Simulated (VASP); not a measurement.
Input of a VASP 6.6.1 run:

Contents of INCAR:

```
ALGO = Normal
EDIFF = 1E-6
ENCUT = 520
GGA = PE
ISIF = 2
ISMEAR = 0
LASPH = T
LCHARG = F
LREAL = F
LWAVE = F
NBANDS = 24
NELM = 100
PREC = Accurate
SIGMA = 0.1
```

The input KPOINTS:

```
k-points
0
Gamma
  10 10 10
```

POSCAR

```
LuC2
1.0
   -1.7829560000      1.7829560000      3.0289500000
    1.7829560000     -1.7829560000      3.0289500000
    1.7829560000      1.7829560000     -3.0289500000
Lu C
1 2
Cartesian
    0.0000000000      0.0000000000      0.0000000000
    0.0000000000      0.0000000000      2.3750784477
    0.0000000000      0.0000000000      3.6828215523
```

Potentials or basis: VASP PAW PBE potentials, release 64 (Lu, C).

Launch:

```sh
$ cat potpaw_PBE.64/Lu/POTCAR potpaw_PBE.64/C/POTCAR > POTCAR
$ mpirun -np 1 vasp_std > vasp.out
```

(1) Estimate the band gap on the k mesh.

(2) Estimate the pressure.

## Answers

(1) none (metal or under the smearing width).

(2) 0.3 GPa.

Timing: the PBE single point behind this (3 atoms in its input) took 4.1 min (wall time) on one MPI rank of AMD EPYC 7571. The host was shared with other jobs, which can slow a run.
